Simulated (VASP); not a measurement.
# How PAW data sets and SCF solver change a VASP run on GaP, part 2 of 2

How sensitive are energy and pressure of GaP to the PAW data sets and SCF solver? The series runs use r2SCAN. The start is a cell from a database of measured crystal structures.

VASP 6.6.1, plane waves and PAW; the level of theory is named at each step.

Still holding for the runs below: Spin-orbit coupling is off here; it would split degenerate levels.

So far, gap on the k-mesh (eV): step 2 (PAW data sets, setting minimal 64: Ga P, PAW datasets [Ga, P]) 1.89; step 8 (SCF solver, setting ALGO = Normal) 1.85.

### Step 9. SCF solver: ALGO = Fast

Level of this step: r2SCAN; plane waves and PAW (Ga_d, P) (VASP).

File INCAR:

```
SYSTEM = GaP
PREC = Accurate
ENCUT = 400
EDIFF = 1E-06
NELM = 100
ISMEAR = -1
SIGMA = 0.05
LREAL = .FALSE.
ALGO = Fast
METAGGA = R2SCAN
LASPH = .TRUE.
NBANDS = 15
LORBIT = 11
LWAVE = .FALSE.
LCHARG = .FALSE.
KPAR = 2
ISIF = 2
```

File POSCAR:

```
GaP
1.0
    0.0000000000      2.7252500000      2.7252500000
    2.7252500000      0.0000000000      2.7252500000
    2.7252500000      2.7252500000      0.0000000000
Ga P
1 1
Direct
    0.0000000000      0.0000000000      0.0000000000
    0.2500000000      0.2500000000      0.2500000000
```

File KPOINTS:

```
Automatic mesh
0
Gamma
7 7 7
0 0 0
```

PAW data sets: Ga_d and P (PBE family, release 64).

Command:

```bash
$ mpirun -np 2 vasp_std
```

The program printed:

```text
[... set-up lines as in an earlier step ...]
 entering main loop
       N       E                     dE             d eps       ncg     rms          rms(c)
[... 5 cycles as in an earlier step ...]
RMM:   6    -0.214627301941E+02    0.22743E+01   -0.57856E-01   869   0.904E+00    0.329E+00
RMM:   7    -0.214534254880E+02    0.93047E-02   -0.18220E-01   784   0.321E+00    0.145E+00
RMM:   8    -0.214579618786E+02   -0.45364E-02   -0.25481E-02   907   0.125E+00    0.695E-01
RMM:   9    -0.214577821351E+02    0.17974E-03   -0.40815E-03   840   0.676E-01    0.178E-01
RMM:  10    -0.214576188378E+02    0.16330E-03   -0.68654E-04   951   0.253E-01    0.783E-02
RMM:  11    -0.214576274696E+02   -0.86318E-05   -0.10822E-04   978   0.102E-01    0.638E-02
RMM:  12    -0.214576395184E+02   -0.12049E-04   -0.34011E-05   844   0.545E-02    0.119E-02
RMM:  13    -0.214576388450E+02    0.67342E-06   -0.87315E-06   878   0.326E-02
   1 F= -.21457639E+02 E0= -.21457639E+02  d E =-.457425E-09
```

Wall time 38 s (2 MPI ranks of AMD EPYC 7R43, shared host); peak memory 0.24 GiB; 74 s of CPU time.

From OUTCAR (step 9):

```text
  Total       -0.0807335     -0.0807335     -0.0807335      0.0000000     -0.0000000      0.0000000
  in kB       -3.1953263     -3.1953263     -3.1953263      0.0000000     -0.0000000      0.0000000
  external PRESSURE =      -3.1953263 kB  Pullay stress =       0.0000000 kB

 POSITION                                       TOTAL-FORCE (eV/Angst)
 -----------------------------------------------------------------------------------
      0.00000      0.00000      0.00000         0.000000      0.000000      0.000000
      1.36262      1.36262      1.36262        -0.000000     -0.000000     -0.000000
 -----------------------------------------------------------------------------------
    total drift:                               -0.000003     -0.000003     -0.000003

  FREE ENERGIE OF THE ION-ELECTRON SYSTEM (eV)
  ---------------------------------------------------
  free  energy   TOTEN  =       -21.4576388450 eV

  energy  without entropy=      -21.4576388445  energy(sigma->0) =      -21.45763884

[... 2 parts as in an earlier step ...]

[... 1 further part left out ...]
[key lines of the parts left out:]
E-fermi :   5.3733
```

Against the first of the series the energy stays within 0.01 meV an atom; the pressure moves by -0.07 GPa, after 13 cycles in 38 s.

### Step 10. SCF solver: ALGO = VeryFast

INCAR: that of step 9 with these lines changed.

```diff
@@ -8,3 +8,3 @@
 LREAL = .FALSE.
-ALGO = Fast
+ALGO = VeryFast
 METAGGA = R2SCAN
```

POSCAR is that of step 9.

KPOINTS is that of step 9.

Command:

```bash
$ mpirun -np 2 vasp_std
```

The program printed:

```text
[... set-up lines as in an earlier step ...]
 entering main loop
       N       E                     dE             d eps       ncg     rms          rms(c)
RMM:   1    -0.787140962319E+01   -0.78714E+01   -0.67615E+03   300   0.139E+03
RMM:   2    -0.134324349159E+02   -0.55610E+01   -0.10414E+03   300   0.236E+02
RMM:   3    -0.177437301478E+02   -0.43113E+01   -0.85880E+01   300   0.990E+01
RMM:   4    -0.210464909655E+02   -0.33028E+01   -0.27803E+01   300   0.559E+01
[...]
RMM:  18    -0.214576164986E+02   -0.54771E-06   -0.88181E-05   835   0.998E-02    0.368E-02
RMM:  19    -0.214576370104E+02   -0.20512E-04   -0.21164E-05   922   0.444E-02    0.169E-02
RMM:  20    -0.214576361894E+02    0.82101E-06   -0.34637E-06   740   0.208E-02
   1 F= -.21457636E+02 E0= -.21457636E+02  d E =-.456411E-09
```

It took 52 s on 2 MPI ranks; peak memory 0.23 GiB; 1.7 min of CPU time.

Parts of OUTCAR (step 10):

```text
  Total       -0.0462869     -0.0462869     -0.0462869      0.0000000      0.0000000     -0.0000000
  in kB       -1.8319749     -1.8319749     -1.8319749      0.0000000      0.0000000     -0.0000000
  external PRESSURE =      -1.8319749 kB  Pullay stress =       0.0000000 kB

 POSITION                                       TOTAL-FORCE (eV/Angst)
 -----------------------------------------------------------------------------------
      0.00000      0.00000      0.00000        -0.000000     -0.000000     -0.000000
      1.36262      1.36262      1.36262         0.000000      0.000000      0.000000
 -----------------------------------------------------------------------------------
    total drift:                               -0.000003     -0.000003     -0.000003

  FREE ENERGIE OF THE ION-ELECTRON SYSTEM (eV)
  ---------------------------------------------------
  free  energy   TOTEN  =       -21.4576361894 eV

  energy  without entropy=      -21.4576361889  energy(sigma->0) =      -21.45763619

[... 2 parts as in an earlier step ...]

[... 1 further part left out ...]
[key lines of the parts left out:]
E-fermi :   5.3715
```

Against the first of the series the energy stays within 0.01 meV an atom; the pressure moves by +0.07 GPa, after 20 cycles in 52 s.

### Step 11. SCF solver: ALGO = All

INCAR: that of step 10 with these lines changed.

```diff
@@ -8,3 +8,3 @@
 LREAL = .FALSE.
-ALGO = VeryFast
+ALGO = All
 METAGGA = R2SCAN
```

POSCAR is that of step 10.

KPOINTS is that of step 10.

Command:

```bash
$ mpirun -np 2 vasp_std
```

The program printed:

```text
[... set-up lines as in an earlier step ...]
 entering main loop
       N       E                     dE             d eps       ncg     rms           ort
DAV:   1     0.615265260156E+02    0.61527E+02   -0.80555E+03   300   0.179E+03
DAV:   2    -0.176469879091E+02   -0.79174E+02   -0.75297E+02   300   0.297E+02
DAV:   3    -0.236326400629E+02   -0.59857E+01   -0.59618E+01   300   0.663E+01
DAV:   4    -0.237352242531E+02   -0.10258E+00   -0.10256E+00   300   0.939E+00
DAV:   5    -0.237370361139E+02   -0.18119E-02   -0.18118E-02   300   0.111E+00
SDA:   6    -0.212009374773E+02    0.25361E+01   -0.18118E-02   300   0.113E+01   0.000E+00
 gam= 0.000 g(H,U,f)=  0.863E+00 0.267E+00 0.602E-10 ort(H,U,f) = 0.000E+00 0.000E+00 0.000E+00
 gam= 0.000 trial= 0.400  step=  0.3493 mean=  0.4000
CGA:   7    -0.213979124603E+02   -0.19697E+00   -0.19728E+00   300   0.200E+00   0.590E-02
 gam= 0.177 g(H,U,f)=  0.155E+00 0.451E-01 0.342E-10 ort(H,U,f) =-0.952E-01 0.101E+00 0.800E-10
 gam= 0.177 trial= 0.395  step=  0.4788 mean=  0.3949
[...]
gam= 0.307 trial= 0.495  step=  1.1731 mean=  0.4945
SDA:  15    -0.214576366307E+02   -0.18601E-05   -0.41873E-05   300   0.109E-04  -0.686E-05
 gam= 0.000 g(H,U,f)=  0.105E-04 0.305E-06 0.232E-14 ort(H,U,f) =-0.593E-05-0.926E-06-0.745E-14
 gam= 0.000 trial= 0.562  step=  0.3483 mean=  0.5624
CGA:  16    -0.214576382612E+02   -0.16305E-05   -0.18897E-05   300   0.160E-05   0.242E-05
 gam= 0.148 g(H,U,f)=  0.135E-05 0.248E-06 0.162E-14 ort(H,U,f) = 0.216E-05 0.262E-06 0.194E-14
 gam= 0.148 trial= 0.541  step=  0.3290 mean=  0.5410
SDA:  17    -0.214576384816E+02   -0.22036E-06   -0.32219E-06   300   0.728E-06   0.961E-06
 gam= 0.000 g(H,U,f)=  0.566E-06 0.162E-06 0.993E-15 ort(H,U,f) = 0.730E-06 0.230E-06 0.150E-14
 gam= 0.000 trial= 0.520  step=  3.0363 mean=  0.5198
  continued last = 1.754  step=  1.1509 harm=  3.0363 4th-ord=  1.1509
  continued last = 1.169  step=  1.0299 harm=  1.0810 4th-ord=  1.0299
  continued last = 0.780  step=  1.0757 harm=  1.0812 4th-ord=  1.0815 spline=  1.0757
  steps along line     -0.51977E-04   0.51977E-04   0.51977E+00   0.17542E+01   0.11695E+01   0.77965E+00
  energies along line   0.37839E-10  -0.37839E-10  -0.34600E-06  -0.28993E-06  -0.47054E-06  -0.43681E-06
 final diagonalization occupied
   1 F= -.21457638E+02 E0= -.21457638E+02  d E =-.456479E-09
```

It took 48 s on 2 MPI ranks; peak memory 0.25 GiB.

OUTCAR, selected parts (step 11):

```text
  Total       -0.0547426     -0.0547426     -0.0547426      0.0000000      0.0000000      0.0000000
  in kB       -2.1666407     -2.1666407     -2.1666407      0.0000000      0.0000000      0.0000000
  external PRESSURE =      -2.1666407 kB  Pullay stress =       0.0000000 kB

 POSITION                                       TOTAL-FORCE (eV/Angst)
 -----------------------------------------------------------------------------------
      0.00000      0.00000      0.00000        -0.000000      0.000000     -0.000000
      1.36262      1.36262      1.36262         0.000000     -0.000000      0.000000
 -----------------------------------------------------------------------------------
    total drift:                               -0.000003     -0.000003     -0.000003

  FREE ENERGIE OF THE ION-ELECTRON SYSTEM (eV)
  ---------------------------------------------------
  free  energy   TOTEN  =       -21.4576384816 eV

  energy  without entropy=      -21.4576384811  energy(sigma->0) =      -21.45763848

[... 2 parts as in an earlier step ...]

[... 1 further part left out ...]
[key lines of the parts left out:]
E-fermi :   5.3746
```

Against the first of the series the energy stays within 0.01 meV an atom; the pressure moves by +0.03 GPa, after 17 cycles in 48 s.

### Step 12. SCF solver: ALGO = Damped

INCAR: that of step 11 with these lines changed.

```diff
@@ -8,3 +8,3 @@
 LREAL = .FALSE.
-ALGO = All
+ALGO = Damped
 METAGGA = R2SCAN
```

POSCAR is that of step 11.

KPOINTS is that of step 11.

Command:

```bash
$ mpirun -np 2 vasp_std
```

The program printed:

```text
[... set-up lines as in an earlier step ...]
 entering main loop
       N       E                     dE             d eps       ncg     rms           ort
DAV:   1     0.107916509762E+03    0.10792E+03   -0.73746E+03   300   0.179E+03
DAV:   2     0.931022322214E+01   -0.98606E+02   -0.93510E+02   300   0.353E+02
DAV:   3    -0.178363140145E+02   -0.27147E+02   -0.26467E+02   300   0.142E+02
DAV:   4    -0.230023852240E+02   -0.51661E+01   -0.51143E+01   300   0.657E+01
[...]
DMP:  17    -0.214576365176E+02   -0.13835E-04   -0.49043E-05   300   0.131E-04  -0.212E-05
DMP:  18    -0.214576389610E+02   -0.24434E-05   -0.27025E-05   300   0.606E-05   0.181E-05
DMP:  19    -0.214576382656E+02    0.69541E-06   -0.77397E-06   300   0.161E-05   0.855E-06
 final diagonalization occupied
   1 F= -.21457638E+02 E0= -.21457638E+02  d E =-.462452E-09
```

The job ended after 38 s (2 MPI ranks; peak memory 0.25 GiB; 74 s of CPU time).

From OUTCAR (step 12):

```text
  Total       -0.0562988     -0.0562988     -0.0562988      0.0000000     -0.0000000      0.0000000
  in kB       -2.2282347     -2.2282347     -2.2282347      0.0000000     -0.0000000      0.0000000
  external PRESSURE =      -2.2282347 kB  Pullay stress =       0.0000000 kB

  FREE ENERGIE OF THE ION-ELECTRON SYSTEM (eV)
  ---------------------------------------------------
  free  energy   TOTEN  =       -21.4576382656 eV

  energy  without entropy=      -21.4576382652  energy(sigma->0) =      -21.45763827

[... 3 parts as in an earlier step ...]

[... 1 further part left out ...]
[key lines of the parts left out:]
E-fermi :   5.3801
```

Against the first of the series the energy stays within 0.01 meV an atom; the pressure moves by +0.03 GPa, after 19 cycles in 38 s.

### Step 13. SCF solver: AMIX = 0.1, BMIX = 0.01

INCAR: that of step 12 with these lines changed.

```diff
@@ -8,3 +8,3 @@
 LREAL = .FALSE.
-ALGO = Damped
+ALGO = Normal
 METAGGA = R2SCAN
@@ -17 +17,3 @@
 ISIF = 2
+AMIX = 0.1
+BMIX = 0.01
```

POSCAR is that of step 12.

KPOINTS is that of step 12.

Command:

```bash
$ mpirun -np 2 vasp_std
```

The program printed:

```text
[... set-up lines as in an earlier step ...]
 entering main loop
       N       E                     dE             d eps       ncg     rms          rms(c)
[... 5 cycles as in an earlier step ...]
DAV:   6    -0.215327929581E+02    0.22042E+01   -0.25652E-01   726   0.875E+00    0.438E+00
DAV:   7    -0.214422136756E+02    0.90579E-01   -0.33664E-01   770   0.607E+00    0.273E+00
DAV:   8    -0.214565449641E+02   -0.14331E-01   -0.79858E-02   747   0.182E+00    0.247E+00
DAV:   9    -0.214566516938E+02   -0.10673E-03   -0.34304E-03   778   0.921E-01    0.205E+00
[...]
DAV:  15    -0.214576434390E+02   -0.80595E-05   -0.87134E-05   817   0.208E-01    0.915E-02
DAV:  16    -0.214576358560E+02    0.75830E-05   -0.97556E-06   835   0.591E-02    0.664E-02
DAV:  17    -0.214576350640E+02    0.79201E-06   -0.10682E-06   398   0.189E-02
   1 F= -.21457635E+02 E0= -.21457635E+02  d E =-.455480E-09
```

Run time: 39 s. Hardware: 2 MPI ranks; peak memory 0.24 GiB.

OUTCAR, selected parts (step 13):

```text
  Total       -0.1307826     -0.1307826     -0.1307826      0.0000000      0.0000000      0.0000000
  in kB       -5.1762070     -5.1762070     -5.1762070      0.0000000      0.0000000      0.0000000
  external PRESSURE =      -5.1762070 kB  Pullay stress =       0.0000000 kB

  FREE ENERGIE OF THE ION-ELECTRON SYSTEM (eV)
  ---------------------------------------------------
  free  energy   TOTEN  =       -21.4576350640 eV

  energy  without entropy=      -21.4576350635  energy(sigma->0) =      -21.45763506

[... 3 parts as in an earlier step ...]

[... 1 further part left out ...]
[key lines of the parts left out:]
E-fermi :   5.3733
```

Against the first of the series the energy stays within 0.01 meV an atom; the pressure moves by -0.27 GPa, after 17 cycles in 39 s.

### Step 14. SCF solver: AMIX = 0.8

INCAR: that of step 13 with these lines changed.

```diff
@@ -17,3 +17,2 @@
 ISIF = 2
-AMIX = 0.1
-BMIX = 0.01
+AMIX = 0.8
```

POSCAR is that of step 13.

KPOINTS is that of step 13.

Command:

```bash
$ mpirun -np 2 vasp_std
```

The program printed:

```text
[... set-up lines as in an earlier step ...]
 entering main loop
       N       E                     dE             d eps       ncg     rms          rms(c)
[... 5 cycles as in an earlier step ...]
DAV:   6    -0.214812287477E+02    0.22558E+01   -0.14648E+00   883   0.234E+01    0.309E+00
DAV:   7    -0.214531613112E+02    0.28067E-01   -0.27678E-01   772   0.102E+01    0.185E+00
DAV:   8    -0.214571407632E+02   -0.39795E-02   -0.19546E-02   766   0.185E+00    0.304E-01
DAV:   9    -0.214574975094E+02   -0.35675E-03   -0.15744E-03   844   0.407E-01    0.189E-01
DAV:  10    -0.214576425039E+02   -0.14499E-03   -0.11610E-04   905   0.142E-01    0.186E-02
DAV:  11    -0.214576418047E+02    0.69924E-06   -0.82932E-06   789   0.362E-02
   1 F= -.21457642E+02 E0= -.21457642E+02  d E =-.457458E-09
```

Run time: 27 s. Hardware: 2 MPI ranks; peak memory 0.24 GiB.

Parts of OUTCAR (step 14):

```text
  Total       -0.1095281     -0.1095281     -0.1095281     -0.0000000     -0.0000000      0.0000000
  in kB       -4.3349813     -4.3349813     -4.3349813     -0.0000000     -0.0000000      0.0000000
  external PRESSURE =      -4.3349813 kB  Pullay stress =       0.0000000 kB

  FREE ENERGIE OF THE ION-ELECTRON SYSTEM (eV)
  ---------------------------------------------------
  free  energy   TOTEN  =       -21.4576418047 eV

  energy  without entropy=      -21.4576418042  energy(sigma->0) =      -21.45764180

[... 3 parts as in an earlier step ...]

[... 1 further part left out ...]
[key lines of the parts left out:]
E-fermi :   5.3727
```

Against the first of the series the energy stays within 0.01 meV an atom; the pressure moves by -0.18 GPa, after 11 cycles in 27 s.

### Step 15. SCF solver: IMIX = 1, AMIX = 0.2

INCAR: that of step 14 with these lines changed.

```diff
@@ -17,2 +17,3 @@
 ISIF = 2
-AMIX = 0.8
+IMIX = 1
+AMIX = 0.2
```

POSCAR is that of step 14.

KPOINTS is that of step 14.

Command:

```bash
$ mpirun -np 2 vasp_std
```

The program printed:

```text
[... set-up lines as in an earlier step ...]
 entering main loop
       N       E                     dE             d eps       ncg     rms          rms(c)
[... 5 cycles as in an earlier step ...]
DAV:   6    -0.215068577655E+02    0.22302E+01   -0.33168E-01   740   0.107E+01    0.393E+00
DAV:   7    -0.214740839295E+02    0.32774E-01   -0.56299E-02   705   0.170E+00    0.347E+00
DAV:   8    -0.214620789101E+02    0.12005E-01   -0.16462E-02   796   0.844E-01    0.296E+00
DAV:   9    -0.214573241356E+02    0.47548E-02   -0.70962E-03   698   0.497E-01    0.250E+00
[...]
DAV:  35    -0.214576337807E+02   -0.14839E-05   -0.80944E-08   300   0.268E-03    0.728E-03
DAV:  36    -0.214576349300E+02   -0.11493E-05   -0.52181E-08   321   0.226E-03    0.579E-03
DAV:  37    -0.214576358251E+02   -0.89512E-06   -0.41008E-08   300   0.190E-03
   1 F= -.21457636E+02 E0= -.21457636E+02  d E =-.457167E-09
```

Elapsed: 72 s, on 2 MPI ranks; peak memory 0.24 GiB.

Parts of OUTCAR (step 15):

```text
  Total       -0.0504938     -0.0504938     -0.0504938     -0.0000000      0.0000000     -0.0000000
  in kB       -1.9984803     -1.9984803     -1.9984803     -0.0000000      0.0000000     -0.0000000
  external PRESSURE =      -1.9984803 kB  Pullay stress =       0.0000000 kB

 POSITION                                       TOTAL-FORCE (eV/Angst)
 -----------------------------------------------------------------------------------
      0.00000      0.00000      0.00000        -0.000000     -0.000000      0.000000
      1.36262      1.36262      1.36262         0.000000      0.000000     -0.000000
 -----------------------------------------------------------------------------------
    total drift:                               -0.000003     -0.000003     -0.000003

  FREE ENERGIE OF THE ION-ELECTRON SYSTEM (eV)
  ---------------------------------------------------
  free  energy   TOTEN  =       -21.4576358251 eV

  energy  without entropy=      -21.4576358246  energy(sigma->0) =      -21.45763582

[... 2 parts as in an earlier step ...]

[... 1 further part left out ...]
[key lines of the parts left out:]
E-fermi :   5.3715
```

Against the first of the series the energy stays within 0.01 meV an atom; the pressure moves by +0.05 GPa, after 37 cycles in 72 s.

### Step 16. The SCF solver series as a table

This step: convergence of r2SCAN results with the solver; plane waves and PAW (VASP 6.6.1).

This step runs nothing: it gathers the runs above.

Differences are taken from the run with ALGO = Normal. Results of the series, by row:

```
                setting     status  energy less the reference (meV/atom)  pressure (GPa)  gap (eV)  SCF cycles  wall time (s)
          ALGO = Normal  converged                                     0         -0.2511      1.85          13             33
            ALGO = Fast  converged                              -1.10e-4         -0.3195      1.85          13             38
        ALGO = VeryFast  converged                              0.001215         -0.1832      1.85          20             52
             ALGO = All  converged                               7.00e-5         -0.2167      1.85          17             48
          ALGO = Damped  converged                               1.75e-4         -0.2228     1.849          19             38
AMIX = 0.1, BMIX = 0.01  converged                               0.00178         -0.5176      1.85          17             39
             AMIX = 0.8  converged                              -0.00159         -0.4335      1.85          11             27
   IMIX = 1, AMIX = 0.2  converged                                0.0014         -0.1998      1.85          37             72
```

### Step 17. Results

| Property | Result |
| --- | --- |
| spread of the pressure over the PAW data sets | 1.32 GPa |
| fewest SCF cycles | AMIX = 0.8 (11) |
| most SCF cycles among converged runs | IMIX = 1, AMIX = 0.2 (37) |
| spread of the pressure over the SCF solver | 0.334 GPa |
| spread of the energy over the SCF solver | 0.00337 meV/atom |

The choice of data set moves the pressure between -0.49 GPa (hard 64: Ga_h P_h) and 0.83 GPa (minimal 64: Ga P); the cutoffs differ too (400 and 530 eV). The gap moves by up to 0.04 eV. All SCF solvers that converged agree within 0.05 meV an atom. No setting beats the 33 s of ALGO = Normal by a fifth or more; the slowest converged run is IMIX = 1, AMIX = 0.2, at 72 s. On a shared host such times are rough. Yet the pressure of AMIX = 0.1, BMIX = 0.01 is -0.27 GPa off: EDIFF tests the energy, which is second order in the error of the density, while the stress is first order. Data sets differ in their zero of energy, so energies are not compared. Forces vanish by symmetry in this cell, so the series can't test them.

[Lines on the potential files, build, host, timing and source positions are cut from VASP's logs without a mark.]

[Logs are printed without paths, hosts, clocks, repeated set-up lines and the standing remarks that a program may print on its own settings, such as how far it seeks lower states.]

[Hosts, paths, dates, database ids (printed as entryN), source tags and the programs' standing remarks are cut or masked in the printed files.]

[A measured line is paired with the nearest computed mode of its activity, which favours agreement.]

[In band tables of VASP the shares of atoms and orbitals are scaled to a sum of 1 inside the atoms' spheres.]
